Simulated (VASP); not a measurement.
MnAs (NiAs type): the lattice constant c from VASP (plane waves, PAW) at several levels of theory. Static lattice.  The measured value holds thermal and zero-point effects that the static calculation lacks.

| level | lattice constant c (Å) | error against measurement |
|---|---|---|
| PBE-D3(BJ) | 5.422 | -4.9 % |
| PBE-D4 | 5.427 | -4.8 % |
| rev-vdW-DF2 | 5.433 | -4.7 % |

Measured: 5.702 Å (as given by J. N. Gonçalves et al., Physical Review B (2011), arXiv:1402.0352).

The cell of the PBE-D3(BJ) run:

```
CELL_PARAMETERS angstrom
      1.79554    -3.10996     0.00000
      1.79554     3.10996     0.00000
      0.00000     0.00000     5.42183
ATOMIC_POSITIONS crystal
  Mn 0.00000 0.00000 0.50000
  Mn 0.00000 0.00000 0.00000
  As 0.33333 0.66667 0.25000
  As 0.66667 0.33333 0.75000
```
Starting moments (μB, in the order of the record's atoms Mn Mn As As): 2.8 2.8 -0.1 -0.1.

Only levels that ran to the end are used. Left out are those held back, those with too coarse a band path, GW runs whose mesh misses a band edge, hybrids' fits of cells that aren't cubic and levels without matching references; a question may draw on a part of the rest.

The compound is MnAs in the NiAs type structure.
